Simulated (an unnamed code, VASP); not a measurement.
# SnS in two plane-wave programs, part 2 of 2

Wanted: the spread between two codes on one cell, functional and k mesh.  The structure shown is the end of the VASP relaxation below.

VASP 6.6.1 and the unnamed code.

So far: The structure; VASP: relaxation, PBEsol; the unnamed code: single point, PBEsol.

The database entry behind the starting cell lists a temperature of 905 K, so it need not match the best structure at ambient conditions.

## Step 4: Differences

Known differences besides the PAW data sets themselves: the cutoff is 420 eV in the unnamed code and 300 eV in VASP (PREC = Normal); the unnamed code makes its cores anew for this functional, VASP keeps those of its PBE data sets; VASP leaves aspherical gradient terms in its spheres out (LASPH is not set), the unnamed code keeps them. Total energies have different zeros and are not compared.

Compared:

| quantity | unnamed code | VASP | difference |
| --- | --- | --- | --- |
| gap on the k mesh (eV) | 0.463 | 0.462 | 0.000 |

Forces (eV/Å; atoms numbered as in POSCAR):

| atom | unnamed code x, y, z | VASP x, y, z |
| --- | --- | --- |
| S1 | 0.000, 0.000, 0.144 | 0.000, 0.000, 0.139 |
| S2 | 0.000, 0.000, -0.383 | 0.000, 0.000, -0.393 |
| S3 | 0.000, 0.000, -0.017 | 0.000, 0.000, -0.013 |
| S4 | 0.000, 0.000, 0.008 | 0.000, 0.000, 0.012 |
| Sn5 | 0.000, 0.000, 0.046 | 0.000, 0.000, 0.047 |
| Sn6 | 0.000, 0.000, 0.240 | 0.000, 0.000, 0.226 |
| Sn7 | 0.000, 0.000, -0.008 | 0.000, 0.000, 0.000 |
| Sn8 | 0.000, 0.000, -0.030 | 0.000, 0.000, -0.018 |

The forces differ by 4.8 meV/Å r.m.s., which is 4.9 % of the r.m.s. force of 0.10 eV/Å (both taken over all components, held atoms included).

## Step 5: unnamed code: band structure, PBEsol

The same path points are solved in both programs, so levels can be compared one by one.

The input, input.yaml:

```yaml
crystal:
  lattice:
    - [4.148, 0.0, 0.0]
    - [0.0, 4.177, 0.0]
    - [0.0, 0.0, 24.20696]
  atoms:
    - { symbol: S, position: [0.0, 0.25, 0.30982825] }
    - { symbol: S, position: [0.0, 0.75, 0.45304987] }
    - { symbol: S, position: [0.5, 0.25, 0.5463982708] }
    - { symbol: S, position: [0.5, 0.75, 0.6798648563] }
    - { symbol: Sn, position: [0.5, 0.75, 0.3245298] }
    - { symbol: Sn, position: [0.5, 0.25, 0.43834831] }
    - { symbol: Sn, position: [0.0, 0.75, 0.5589627296] }
    - { symbol: Sn, position: [0.0, 0.25, 0.6676014966] }
hamiltonian:
  xc: pbesol
  pseudopotentials: { kind: paw }
kpoints:
  mp_grid: { grid: [7, 7, 1] }
  band_path:
    path:
      - [0.0, 0.0, 0.0]
      - [0.07692, 0.0, 0.0]
      - [0.15385, 0.0, 0.0]
      - [0.26923, 0.0, 0.0]
      - [0.34615, 0.0, 0.0]
      - [0.42308, 0.0, 0.0]
      - [0.5, 0.0, 0.0]
      - [0.5, 0.07692, 0.0]
      - [0.5, 0.19231, 0.0]
      - [0.5, 0.26923, 0.0]
      - [0.5, 0.34615, 0.0]
      - [0.5, 0.46154, 0.0]
      - [0.5, 0.5, 0.0]
      - [0.42308, 0.5, 0.0]
      - [0.30769, 0.5, 0.0]
      - [0.23077, 0.5, 0.0]
      - [0.11538, 0.5, 0.0]
      - [0.03846, 0.5, 0.0]
      - [0.0, 0.5, 0.0]
      - [0.0, 0.38462, 0.0]
      - [0.0, 0.30769, 0.0]
      - [0.0, 0.23077, 0.0]
      - [0.0, 0.11538, 0.0]
      - [0.0, 0.03846, 0.0]
      - [0.03846, 0.03846, 0.0]
      - [0.11538, 0.11538, 0.0]
      - [0.19231, 0.19231, 0.0]
      - [0.30769, 0.30769, 0.0]
      - [0.38462, 0.38462, 0.0]
      - [0.5, 0.5, 0.0]
    npoints: 1
scf:
  occupations: { method: gaussian, width: 0.05 }
  n_extra_bands: 10
efield:
  axis: 3
  dipole_correction: true
  ramp_width: 0.04
output:
  forces: true
  eigenvalues: true
```

Started as:

```
> dft run input.yaml --threads 4 --pin off --max-ram 9216MiB --backend cpu --events-out ev --progress --plain --runs-dir out
```

Numbers of over 12 decimals in the logs are rounded to 6 here.

The log of the run:

```text
[...]
Crystal: 8 atoms, lattice volume = 419.415 Å³
Basis set: ecut = 420 eV, 8145 PW (Γ), exchange–correlation on 60×60×324 points (8 copies of the dense FFT grid, shifted against one another)
Bands: 50, of which v1, the nominal top of the filled ones, is band 40 counted from 1 (39 counted from 0)
Symmetry: 4 space group operations
[...]
k-point 0: bands = [... 36 lower, -0.8660, -0.8466, -0.1813, 0.2678, 2.3219, 3.1525, 4.2612, 4.3998, ... 6 higher]
  k-point 1: bands = [... 36 lower, -0.6669, -0.5130, -0.0650, 0.2554, 2.3097, 2.6923, 3.7382, 3.8520, ... 6 higher]
  k-point 2: bands = [... 36 lower, -0.0037, 0.1486, 0.4553, 0.5722, 1.4651, 2.0016, 3.0943, 3.4008, ... 6 higher]
  k-point 15: bands = [... 36 lower, -1.0615, -0.8381, -0.0250, 0.0644, 1.8689, 2.1498, 3.8529, 4.0806, ... 6 higher]
[key lines of the parts left out:]
SCF converged after 10 iterations
Free energy (F): -27340.298706 eV
Fermi energy:    1.233719 eV
Dipole field:    D = 0.001975 V/Å  (p = 0.004577 e·Å, saw-weighted, corrected)
Work function:   Φ+ = 4.8442 eV   Φ− = 4.8920 eV
```

It took 22 s on 4 threads of Arm Neoverse V1, shared host; peak memory 0.99 GiB; 87 s of CPU time.

## Step 6: VASP: band structure, PBEsol

The same cell, functional, mesh and smearing now go to VASP, with its own data sets and cutoff.

The input, INCAR:

```
SYSTEM = SnS
PREC = Normal
ENCUT = 300
EDIFF = 1E-06
NELM = 120
ISMEAR = 0
SIGMA = 0.05
LREAL = .FALSE.
ALGO = Fast
GGA = PS
NBANDS = 61
LORBIT = 11
LWAVE = .FALSE.
LCHARG = .TRUE.
IDIPOL = 3
LDIPOL = .TRUE.
DIPOL = 0.5 0.5 0.497
LVHAR = .TRUE.
LVACPOTAV = .TRUE.
LELF = .TRUE.
NEDOS = 1500
```

The input, POSCAR:

```
SnS
1.0
    4.1480000000      0.0000000000      0.0000000000
    0.0000000000      4.1770000000      0.0000000000
    0.0000000000      0.0000000000     24.2069600000
S Sn
4 4
Direct
    0.0000000000      0.2500000000      0.3098282500
    0.0000000000      0.7500000000      0.4530498700
    0.5000000000      0.2500000000      0.5463982708
    0.5000000000      0.7500000000      0.6798648563
    0.5000000000      0.7500000000      0.3245298000
    0.5000000000      0.2500000000      0.4383483100
    0.0000000000      0.7500000000      0.5589627296
    0.0000000000      0.2500000000      0.6676014966
```

The input, KPOINTS:

```
Automatic mesh
0
Gamma
7 7 1
0 0 0
```

The input, KPOINTS_OPT:

```
Line mode
14
Line-mode
Reciprocal
  0.00000000   0.00000000   0.00000000 GAMMA
  0.50000000   0.00000000   0.00000000 X

  0.50000000   0.00000000   0.00000000 X
  0.50000000   0.50000000   0.00000000 S

  0.50000000   0.50000000   0.00000000 S
  0.00000000   0.50000000   0.00000000 Y

  0.00000000   0.50000000   0.00000000 Y
  0.00000000   0.00000000   0.00000000 GAMMA

  0.00000000   0.00000000   0.00000000 GAMMA
  0.50000000   0.50000000   0.00000000 S
```

PAW data sets: S and Sn_d (PBE family, release 64).

Started as:

```
> mpirun -np 2 vasp_std
```

The log of the run:

```text
[banner, memory and clock lines left out]
running    2 mpi-ranks, on    1 nodes
[...]
[... a notice as in an earlier step ...]

 LDA part: xc-table for (Slater+PW92), standard interpolation
|                                                                             |
|           W    W    AA    RRRRR   N    N  II  N    N   GGGG   !!!           |
|           W    W   A  A   R    R  NN   N  II  NN   N  G    G  !!!           |
|           W    W  A    A  R    R  N N  N  II  N N  N  G       !!!           |
|           W WW W  AAAAAA  RRRRR   N  N N  II  N  N N  G  GGG   !            |
|           WW  WW  A    A  R   R   N   NN  II  N   NN  G    G                |
|           W    W  A    A  R    R  N    N  II  N    N   GGGG   !!!           |
|                                                                             |
|     The number of bands has been changed from the values supplied in        |
|     The orbitals not found in the WAVECAR file will be initialized with     |
|     random numbers, which is usually adequate. For correlated               |
[...]
|                                                                             |

   1 F= -.36093742E+02 E0= -.36093742E+02  d E =-.129908E-11
 Start KPOINTS_OPT (optional k-point list driver)
k-point batch [1-16\70]
       N       E                     dE             ncg
DAV:   1    -0.644849815689E+04   -0.18326E+05     2144
DAV:   2    -0.152028258748E+05   -0.87543E+04     2224
DAV:   3    -0.166324435524E+05   -0.14296E+04     2346
DAV:   4    -0.167140076792E+05   -0.81564E+02     2296
[...]
DAV:   8    -0.167167967636E+05   -0.10015E-03     2796
DAV:   9    -0.167167967662E+05   -0.26238E-05     1720
DAV:  10    -0.167167967665E+05   -0.28266E-06     1420
[...]
k-point batch [65-70\70]
       N       E                     dE             ncg
DAV:   1     0.919210446926E+03   -0.13767E+05      840
DAV:   2    -0.227265456147E+04   -0.31919E+04      808
DAV:   3    -0.275875576741E+04   -0.48610E+03      934
DAV:   4    -0.278304754581E+04   -0.24292E+02      864
DAV:   5    -0.278380064453E+04   -0.75310E+00     1002
DAV:   6    -0.278382639582E+04   -0.25751E-01     1016
DAV:   7    -0.278382759683E+04   -0.12010E-02     1106
DAV:   8    -0.278382760917E+04   -0.12339E-04     1010
DAV:   9    -0.278382760974E+04   -0.56221E-06      714
```

OUTCAR, selected parts (step 6):

```text
  Total      -11.0492819    -10.7967528     -1.3844982      0.0000000      0.0000000      0.0000000
  in kB      -42.2086207    -41.2439514     -5.2888289      0.0000000      0.0000000      0.0000000
  external PRESSURE =     -29.5804670 kB  Pullay stress =       0.0000000 kB

 POSITION                                       TOTAL-FORCE (eV/Angst)
 -----------------------------------------------------------------------------------
      0.00000      1.04425      7.50000         0.000000      0.000000      0.142007
      0.00000      3.13275     10.96696         0.000000      0.000000     -0.389781
      2.07400      1.04425     13.22664         0.000000      0.000000     -0.011696
      2.07400      3.13275     16.45746         0.000000      0.000000      0.009557
      2.07400      3.13275      7.85588         0.000000      0.000000      0.050663
      2.07400      1.04425     10.61108         0.000000      0.000000      0.229484
      0.00000      3.13275     13.53079         0.000000      0.000000     -0.004496
      0.00000      1.04425     16.16060         0.000000      0.000000     -0.025740
 -----------------------------------------------------------------------------------
    total drift:                                0.000000      0.000000      0.003017

  FREE ENERGIE OF THE ION-ELECTRON SYSTEM (eV)
  ---------------------------------------------------
  free  energy   TOTEN  =       -36.0937423420 eV

  energy  without entropy=      -36.0937423420  energy(sigma->0) =      -36.09374234

[... 1 part as in an earlier step ...]

[... 2 further parts left out ...]
[key lines of the parts left out:]
E-fermi :   0.2787
```

## Step 7: Differences

Both answers:

| quantity | unnamed code | VASP | difference |
| --- | --- | --- | --- |
| work function, lower of the two faces (eV) | 4.84 | 4.84 | 0.00 |
| work function, higher of the two faces (eV) | 4.89 | 4.89 | 0.00 |

Forces (eV/Å; atoms numbered as in POSCAR):

| atom | unnamed code x, y, z | VASP x, y, z |
| --- | --- | --- |
| S1 | 0.000, 0.000, 0.144 | 0.000, 0.000, 0.142 |
| S2 | 0.000, 0.000, -0.383 | 0.000, 0.000, -0.390 |
| S3 | 0.000, 0.000, -0.017 | 0.000, 0.000, -0.012 |
| S4 | 0.000, 0.000, 0.008 | 0.000, 0.000, 0.010 |
| Sn5 | 0.000, 0.000, 0.046 | 0.000, 0.000, 0.051 |
| Sn6 | 0.000, 0.000, 0.240 | 0.000, 0.000, 0.229 |
| Sn7 | 0.000, 0.000, -0.008 | 0.000, 0.000, -0.004 |
| Sn8 | 0.000, 0.000, -0.030 | 0.000, 0.000, -0.026 |

The forces differ by 3.1 meV/Å r.m.s., which is 3.2 % of the r.m.s. force of 0.10 eV/Å (both taken over all components). Levels from 3 eV below to 2 eV above the Fermi level differ by 2 meV r.m.s. and 5 meV at most; each VASP level is matched to the nearest of the unnamed code, which flatters the figure a little.

## Step 8: Outcome

| Property | Result |
| --- | --- |
| r.m.s. force difference (single point, PBEsol) | 4.8 meV/Å |
| r.m.s. difference of levels near the Fermi level (band structure, PBEsol) | 1.9 meV |

The r.m.s. force difference is 4.8 meV/Å (single point, PBEsol), within the 12 meV/Å picked in this series as the mark of a large difference. Differences of this kind measure data sets and numerical settings, not the functional's error against experiment.

[Lines on the potential files, build, host, timing and source positions are cut from VASP's logs without a mark.]

[Logs are printed without paths, hosts, clocks, repeated set-up lines and the standing remarks that a program may print on its own settings, such as how far it seeks lower states.]

[Hosts, paths, dates, database ids (printed as entryN), source tags and the programs' standing remarks are cut or masked in the printed files.]
